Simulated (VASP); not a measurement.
# The (1 0 0) face of CdAu in VASP, part 2 of 2

Aim: model the (1 0 0) face of CdAu by a slab and find how far its highest filled level lies below the vacuum. The start is a cell from a database of measured crystal structures.

VASP 6.6.1, plane waves and PAW; the level of theory is named at each step.

So far. Step 3 (Relaxing the slab): The run ended after 18 ionic steps, 0.042 eV below its first step, once the forces on the free atoms met EDIFFG = -0.03. Step 4 (Potential and states of the slab): The vacuum level lies 4.68 eV above the Fermi level at the upper face; the two faces differ by 0.06 eV, the step that the slab's dipole of -0.005 e·Å makes.

## (5) Tunnelling image, filled states within 0.5 eV

A partial density over this window, at constant height above the top atom, is the Tersoff-Hamann picture of a tunnelling image.

Contents of INCAR:

```
SYSTEM = CdAu
PREC = Normal
ENCUT = 300
EDIFF = 1E-05
NELM = 120
ISMEAR = 1
SIGMA = 0.1
LREAL = .FALSE.
ALGO = Fast
GGA = PS
NBANDS = 102
LWAVE = .FALSE.
LCHARG = .FALSE.
ISTART = 1
LPARD = .TRUE.
NBMOD = -3
EINT = -0.5 0
LSEPB = .FALSE.
LSEPK = .FALSE.
```

Contents of POSCAR:

```
CdAu
1.0
    3.1540000000      0.0000000000      0.0000000000
    0.0000000000      4.8644000000      0.0000000000
    0.0000000000      0.0000000000     26.9112500000
Cd Au
6 6
Direct
    0.0000000000      0.3120000000      0.2786938500
    0.0000000000      0.6880000000      0.3672163100
    0.0000000000      0.3120000000      0.4557387700
    0.0000000000      0.7073454369      0.5441995068
    0.0000000000      0.2942775217      0.6324664963
    0.0000000000      0.6990143113      0.7253163562
    0.5000000000      0.8120000000      0.2786938500
    0.5000000000      0.1880000000      0.3672163100
    0.5000000000      0.8120000000      0.4557387700
    0.5000000000      0.1997626638      0.5441975540
    0.5000000000      0.7961866974      0.6331221375
    0.5000000000      0.1994623807      0.7197289409
```

Contents of KPOINTS:

```
Automatic mesh
0
Gamma
6 4 1
0 0 0
```

PAW data sets: Cd and Au (PBE family, release 64).

The run starts from files that an earlier step left in the folder.

The run is started by

```
mpirun -np 2 vasp_std
```

Elapsed: 3.8 s, on 2 MPI ranks of AMD EPYC 7R43, shared host; 6.4 s of CPU time.

Local density of states in the window along a and b. Constant height, 2.5 Å above the top atom.

Ten even steps from '0' (3.15 × 1e-4 e/Å³) to '9' (5.87 × 1e-4 e/Å³), each cell a mean:
```
6666665554444444444455566666
7777666554444333444455666777
8888776654443333344456677888
9998876654433333334456678899
9999876654433222334456678999
9999876654332222233456678999
9998876543322111223345678899
8887765443211111112344567788
7776654332110000011233456677
6665543321100000001123345566
5544433211000000000112334445
4433322211000000000112223334
3333222111100000001111222333
3332222211111111111112222233
3333222222222222222222222333
3333333333333333333333333333
3333333333444444444333333333
4444444444444444444444444444
4444444444455555554444444444
4444444555555555555555444444
5555555555544555445555555555
5555555554444444444455555555
```
Columns: along a (fractional) from 0 to 0.964; rows upwards: along b (fractional) from 0 to 0.979.

Partial charge density in the cb plane at fractional x = 0.000, with atoms of Cd within 0.2 Å of it. It is the smooth field of the valence electrons, not physical close to the nuclei.

Ten steps, logarithmic in the rise over the least value, from '0' (0.00 × 1e-2 Å⁻³) to '9' (1.50 × 1e-2 Å⁻³), each cell a mean:
```
00000000000012356899999877777777788877777777
00000000000012356899999888777777788887778887
00000000000012356789999988887788888887789888
00000000000012346789999998888888888888899898
00000000000012346789999998788889998888888789
00000000000012346789999999888889999988889899
00000000000012356899999999887889999888899999
00000000000012357898888888877789888888888998
00000000000012457897688777776678889987888888
00000000000012457898798777776678899877888888
00000000000012457899998767777677788777888878
00000000000012457899998766777777777777788877
00000000000012356899998766777777777777788877
```
Columns run along c (16.0 Å, from fractional 0.00 to 0.59 of the cell), rows up along b (4.9 Å). Atoms in or near the plane, at fractional coordinates: Cd at (0.28, 0.31), Cd at (0.37, 0.69), Cd at (0.46, 0.31), Cd at (0.54, 0.71).

Shared out to the nearest atoms, the partial charge density has 57 % on Au; its largest share on one atom is 11 % (Au7), and it takes 9 of the 12 atoms to pass 80 %.

Between its 5th and 95th percentile the partial density varies by a factor of 1.6, which sets the contrast of the image.

## (6) Tunnelling image, empty states within 0.5 eV

INCAR: that of step 5 with these lines changed.

```diff
@@ -16,3 +16,3 @@
 NBMOD = -3
-EINT = -0.5 0
+EINT = 0 0.5
 LSEPB = .FALSE.
```

POSCAR is that of step 5.

KPOINTS is that of step 5.

The WAVECAR or CHGCAR of an earlier step is read.

The run is started by

```
mpirun -np 2 vasp_std
```

Elapsed: 4.4 s, on 2 MPI ranks.

Local density of states in the window along a and b. Constant height, 2.5 Å above the top atom.

Ten even steps from '0' (4.25 × 1e-4 e/Å³) to '9' (7.33 × 1e-4 e/Å³), each cell a mean:
```
1111111111111111111111111111
2222222211111111111112222222
4444433322221111122223334444
6665554433322222223334455566
8877765544333333333445567778
9998877655444333444556778899
9999887765544444445567788999
9999887765544444445567788999
9988877665544444445566778889
8777766655444444444556667777
6666655544444444444445556666
4444444444444444444444444444
3333333333344444443333333333
2222233333344444443333332222
1111222333444444444333222111
1111122233444444444332221111
0000112233444444444332211000
0000011223344444443322110000
0000011122333444333221110000
0000001112223333322211100000
0000001111222222222111100000
0000011111111111111111110000
```
Columns: along a (fractional) from 0 to 0.964; rows upwards: along b (fractional) from 0 to 0.979.

Partial charge density in the cb plane at fractional x = 0.000, with atoms of Cd within 0.2 Å of it. It is the smooth field of the valence electrons, not physical close to the nuclei.

Ten even steps from '0' (0.00 × 1e-2 Å⁻³) to '9' (1.05 × 1e-2 Å⁻³), each cell a mean:
```
00000000000000012233211245665433221223456653
00000000000000012232111246666643211134677764
00000000000000012232100246435664322246764465
00000000000000012333211258425765444456875685
00000000000000012344322367425776666666777776
00000000000000012456654468656887777777766666
00000000000000013577654568889887666677777777
00000000000000014796234457888777777777777777
00000000000000024893045245555557976987655566
00000000000000014795254233322346744776533345
00000000000000013576332223211235666665321234
00000000000000012455422233321223566554322233
00000000000000012344322234443223333333333333
```
Columns run along c (16.0 Å, from fractional 0.00 to 0.59 of the cell), rows up along b (4.9 Å). Atoms in or near the plane, at fractional coordinates: Cd at (0.28, 0.31), Cd at (0.37, 0.69), Cd at (0.46, 0.31), Cd at (0.54, 0.71).

Shared out to the nearest atoms, the partial charge density (by size) has 53 % on Au; its largest share on one atom is 10 % (Au10), and it takes 10 of the 12 atoms to pass 80 %.

Between its 5th and 95th percentile the partial density varies by a factor of 1.6, which sets the contrast of the image.

## (7) The slab in a field, field -0.1

A field across the slab, with the atoms held, gives the electronic response: the dipole changes linearly with the field, and the energy has a linear term from the slab's own dipole and a quadratic one from its polarisability.

Contents of INCAR:

```
SYSTEM = CdAu
PREC = Normal
ENCUT = 300
EDIFF = 1E-06
NELM = 120
ISMEAR = 1
SIGMA = 0.1
LREAL = .FALSE.
ALGO = Fast
GGA = PS
NBANDS = 85
LORBIT = 11
LWAVE = .FALSE.
LCHARG = .FALSE.
KPAR = 2
IDIPOL = 3
LDIPOL = .TRUE.
DIPOL = 0.5 0.5 0.5
EFIELD = -0.1
LVHAR = .TRUE.
```

POSCAR is that of step 6.

KPOINTS is that of step 6.

The run is started by

```
mpirun -np 2 vasp_std
```

Run time: 2.1 min. Hardware: 2 MPI ranks; peak memory 0.48 GiB.

Numbers from this step:

- electronic cycles: 25
- free energy (TOTEN): -31.35 eV
- energy at zero smearing: -31.35 eV
- Fermi energy: 1.048 eV
- dipole moment: 0, 0, -0.1344 e·Å

Zero at the Fermi level. Planar average of the electrostatic potential against height:

```csv
height (Å),planar average of the electrostatic potential (eV)
0.0,4.71
0.5,4.21
1.0,4.26
1.5,4.31
2.0,4.36
2.5,4.41
3.0,4.46
3.5,4.50
4.0,4.55
4.5,4.58
5.0,4.58
5.5,4.42
6.0,3.69
6.5,0.803
7.0,-7.39
7.5,-11.9
8.0,-7.59
8.5,-0.336
9.0,-1.81
9.5,-9.71
10.0,-12.1
10.5,-6.03
11.0,0.188
11.5,-3.59
12.0,-11.1
12.5,-11.3
13.0,-4.03
13.5,0.217
14.0,-5.57
14.5,-12.0
15.0,-10.0
15.5,-2.21
16.0,-0.284
16.5,-7.41
17.0,-12.3
17.5,-8.46
18.0,-0.670
18.5,-1.04
19.0,-8.95
19.5,-11.6
20.0,-5.72
20.5,1.38
21.0,3.80
21.5,4.49
22.0,4.71
22.5,4.80
23.0,4.87
23.5,4.92
24.0,4.97
24.5,5.02
25.0,5.07
25.5,5.12
26.0,5.17
26.5,5.21
```

Force by atom:

```csv
atom,x (eV/Å),y (eV/Å),z (eV/Å),size
Cd1,0.000,-0.082,-0.313,0.323
Cd2,0.000,0.274,0.012,0.274
Cd3,0.000,-0.219,0.066,0.229
Cd4,0.000,-0.003,0.000,0.003
Cd5,0.000,-0.026,0.000,0.026
Cd6,0.000,0.028,0.019,0.034
Au7,0.000,-0.048,0.113,0.123
Au8,0.000,-0.046,0.151,0.157
Au9,0.000,0.092,-0.079,0.121
Au10,0.000,0.031,0.006,0.032
Au11,0.000,0.002,0.018,0.019
Au12,0.000,-0.004,0.006,0.007
```

VASP counts the dipole in electrons times Å, so a positive number points the physical dipole along −c. A positive EFIELD is likewise a physical field along −c.

Energy at zero smearing: -31.35117 eV.

## (8) The slab in a field, field 0.1

INCAR: that of step 7 with these lines changed.

```diff
@@ -18,3 +18,3 @@
 DIPOL = 0.5 0.5 0.5
-EFIELD = -0.1
+EFIELD = 0.1
 LVHAR = .TRUE.
```

POSCAR is that of step 7.

KPOINTS is that of step 7.

The run is started by

```
mpirun -np 2 vasp_std
```

The job ended after 3.5 min (2 MPI ranks; peak memory 0.49 GiB).

Numbers from this step:

| Item | Value |
| --- | --- |
| Fermi energy | 1.046 eV |
| dipole moment | 0, 0, 0.1218 e·Å |

Zero at the Fermi level. Table of planar average of the electrostatic potential by height:

```
height (Å)  planar average of the electrostatic potential (eV)
       0.0                                                4.71
       0.5                                                5.29
       1.0                                                5.24
       1.5                                                5.19
       2.0                                                5.14
       2.5                                                5.09
       3.0                                                5.04
       3.5                                                4.99
       4.0                                                4.94
       4.5                                                4.87
       5.0                                                4.77
       5.5                                                4.53
       6.0                                                3.73
       6.5                                               0.812
       7.0                                               -7.39
       7.5                                               -11.9
       8.0                                               -7.58
       8.5                                              -0.333
       9.0                                               -1.81
       9.5                                               -9.71
      10.0                                               -12.1
      10.5                                               -6.03
      11.0                                               0.188
      11.5                                               -3.59
      12.0                                               -11.1
      12.5                                               -11.3
      13.0                                               -4.03
      13.5                                               0.217
      14.0                                               -5.57
      14.5                                               -12.0
      15.0                                               -10.0
      15.5                                               -2.21
      16.0                                              -0.284
      16.5                                               -7.41
      17.0                                               -12.3
      17.5                                               -8.46
      18.0                                              -0.670
      18.5                                               -1.05
      19.0                                               -8.96
      19.5                                               -11.6
      20.0                                               -5.72
      20.5                                                1.37
      21.0                                                3.75
      21.5                                                4.37
      22.0                                                4.51
      22.5                                                4.51
      23.0                                                4.47
      23.5                                                4.43
      24.0                                                4.38
      24.5                                                4.33
      25.0                                                4.28
      25.5                                                4.23
      26.0                                                4.18
      26.5                                                4.14
```

Force by atom:

```csv
atom,x (eV/Å),y (eV/Å),z (eV/Å),size
Cd1,0.000,-0.080,-0.320,0.330
Cd2,0.000,0.273,0.009,0.273
Cd3,0.000,-0.219,0.065,0.229
Cd4,0.000,-0.002,0.000,0.002
Cd5,0.000,-0.027,-0.002,0.027
Cd6,0.000,0.030,0.012,0.032
Au7,0.000,-0.050,0.125,0.134
Au8,0.000,-0.045,0.149,0.156
Au9,0.000,0.091,-0.079,0.121
Au10,0.000,0.031,0.006,0.032
Au11,0.000,0.003,0.017,0.018
Au12,0.000,-0.006,0.018,0.019
```

Energy at zero smearing: -31.34988 eV.

## (9) The slab in a field, field 0.2

INCAR: that of step 8 with these lines changed.

```diff
@@ -18,3 +18,3 @@
 DIPOL = 0.5 0.5 0.5
-EFIELD = 0.1
+EFIELD = 0.2
 LVHAR = .TRUE.
```

POSCAR is that of step 8.

KPOINTS is that of step 8.

The run is started by

```
mpirun -np 2 vasp_std
```

Elapsed: 3.4 min, on 2 MPI ranks; peak memory 0.47 GiB; 6.7 min of CPU time.

Energy at zero smearing: -31.36843 eV.

## (10) The series together

Times are for 2 MPI ranks of AMD EPYC 7R43, shared host. The runs compared:

| no. | field | electronic cycles | time | memory (GiB) |
| --- | --- | --- | --- | --- |
| 1 | -0.1 | 25 | 2.1 min | 0.48 |
| 2 | 0.1 | 25 | 3.5 min | 0.49 |
| 3 | 0.2 | 26 | 3.4 min | 0.47 |

The runs together. Table of planar average of the electrostatic potential by height:

```
height (Å)  -0.1 (eV)  0.1 (eV)  0.2 (eV)
       0.0       4.71      4.71      4.71
       0.5       4.21      5.29      5.83
       1.0       4.26      5.24      5.73
       1.5       4.31      5.19      5.63
       2.0       4.36      5.14      5.54
       2.5       4.41      5.09      5.44
       3.0       4.46      5.04      5.34
       3.5       4.50      4.99      5.24
       4.0       4.55      4.94      5.13
       4.5       4.58      4.87      5.02
       5.0       4.58      4.77      4.87
       5.5       4.42      4.53      4.59
       6.0       3.69      3.73      3.76
       6.5      0.803     0.812     0.814
       7.0      -7.39     -7.39     -7.39
       7.5      -11.9     -11.9     -11.9
       8.0      -7.59     -7.58     -7.58
       8.5     -0.336    -0.333    -0.333
       9.0      -1.81     -1.81     -1.81
       9.5      -9.71     -9.71     -9.71
      10.0      -12.1     -12.1     -12.1
      10.5      -6.03     -6.03     -6.03
      11.0      0.188     0.188     0.185
      11.5      -3.59     -3.59     -3.59
      12.0      -11.1     -11.1     -11.1
      12.5      -11.3     -11.3     -11.3
      13.0      -4.03     -4.03     -4.03
      13.5      0.217     0.217     0.215
      14.0      -5.57     -5.57     -5.57
      14.5      -12.0     -12.0     -12.0
      15.0      -10.0     -10.0     -10.0
      15.5      -2.21     -2.21     -2.21
      16.0     -0.284    -0.284    -0.286
      16.5      -7.41     -7.41     -7.41
      17.0      -12.3     -12.3     -12.3
      17.5      -8.46     -8.46     -8.46
      18.0     -0.670    -0.670    -0.672
      18.5      -1.04     -1.05     -1.05
      19.0      -8.95     -8.96     -8.96
      19.5      -11.6     -11.6     -11.6
      20.0      -5.72     -5.72     -5.72
      20.5       1.38      1.37      1.36
      21.0       3.80      3.75      3.72
      21.5       4.49      4.37      4.32
      22.0       4.71      4.51      4.41
      22.5       4.80      4.51      4.36
      23.0       4.87      4.47      4.28
      23.5       4.92      4.43      4.18
      24.0       4.97      4.38      4.08
      24.5       5.02      4.33      3.98
      25.0       5.07      4.28      3.88
      25.5       5.12      4.23      3.78
      26.0       5.17      4.18      3.68
      26.5       5.21      4.14      3.61
```

## (11) Putting the energies together

This step: slab, PBEsol; plane waves and PAW (VASP 6.6.1).

No new run; the numbers come from the runs before.

Numbers from this step:

```yaml
surface_energy_as_cut: 0.8373 J/m²
relaxation_gain: 0.04437 J/m²
surface_energy_relaxed: 0.7929 J/m²
polarisability_per_area_of_the_slab_or_monolayer: 1.201 Å
```

VASP counts both for electrons: a positive EFIELD is a field along -c, and a positive dipole, in electrons times A, points along -c. Field, by row:

```csv
EFIELD (eV/Å),dipole along z (e Å),energy change (eV)
-0.1,-0.1344,-0.007058
0,-0.004826,0
0.1,0.1218,-0.00577
0.2,0.2499,-0.02431
```

The surface energy as cut is the slab's energy at the first step, less 12 times the bulk energy an atom (-2.7421 eV), over twice the area of 15.34 Å².

The polarisability is the slope of the dipole against the field, as a volume for each unit of area.

## (12) Summary of results

```yaml
surface_energy_relaxed: 0.793 J/m²
surface_energy_as_cut: 0.837 J/m²
work_function_of_the_clean_slab: 4.68 eV
polarisability_per_area_of_the_slab_or_monolayer: 1.20 Å
```

The work function is 4.68 eV at the upper face and 4.74 eV at the lower, which was held as cut. The surface costs 0.79 J/m²; for a metal this figure can move by about 0.1 J/m² with the k mesh. Relaxing the upper layers lowers the surface energy from 0.84 to 0.79 J/m². The value as cut is the mean over both faces, and the gain of the relaxation is booked to the faces that were free. The atom that ends on top (Cd) moved outwards by 0.11 Å. Spin-orbit coupling is left out, which matters for the heavy elements here. The cell in the plane was kept as given and was not relaxed here.

[Lines on the potential files, build, host, timing and source positions are cut from VASP's logs without a mark.]

[Logs are printed without paths, hosts, clocks, repeated set-up lines and the standing remarks that a program may print on its own settings, such as how far it seeks lower states.]

[Hosts, paths, dates, database ids (printed as entryN), source tags and the programs' standing remarks are cut or masked in the printed files.]

[Runs that stopped without an error message from VASP are left out.]

[In band tables of VASP the shares of atoms and orbitals are scaled to a sum of 1 inside the atoms' spheres.]
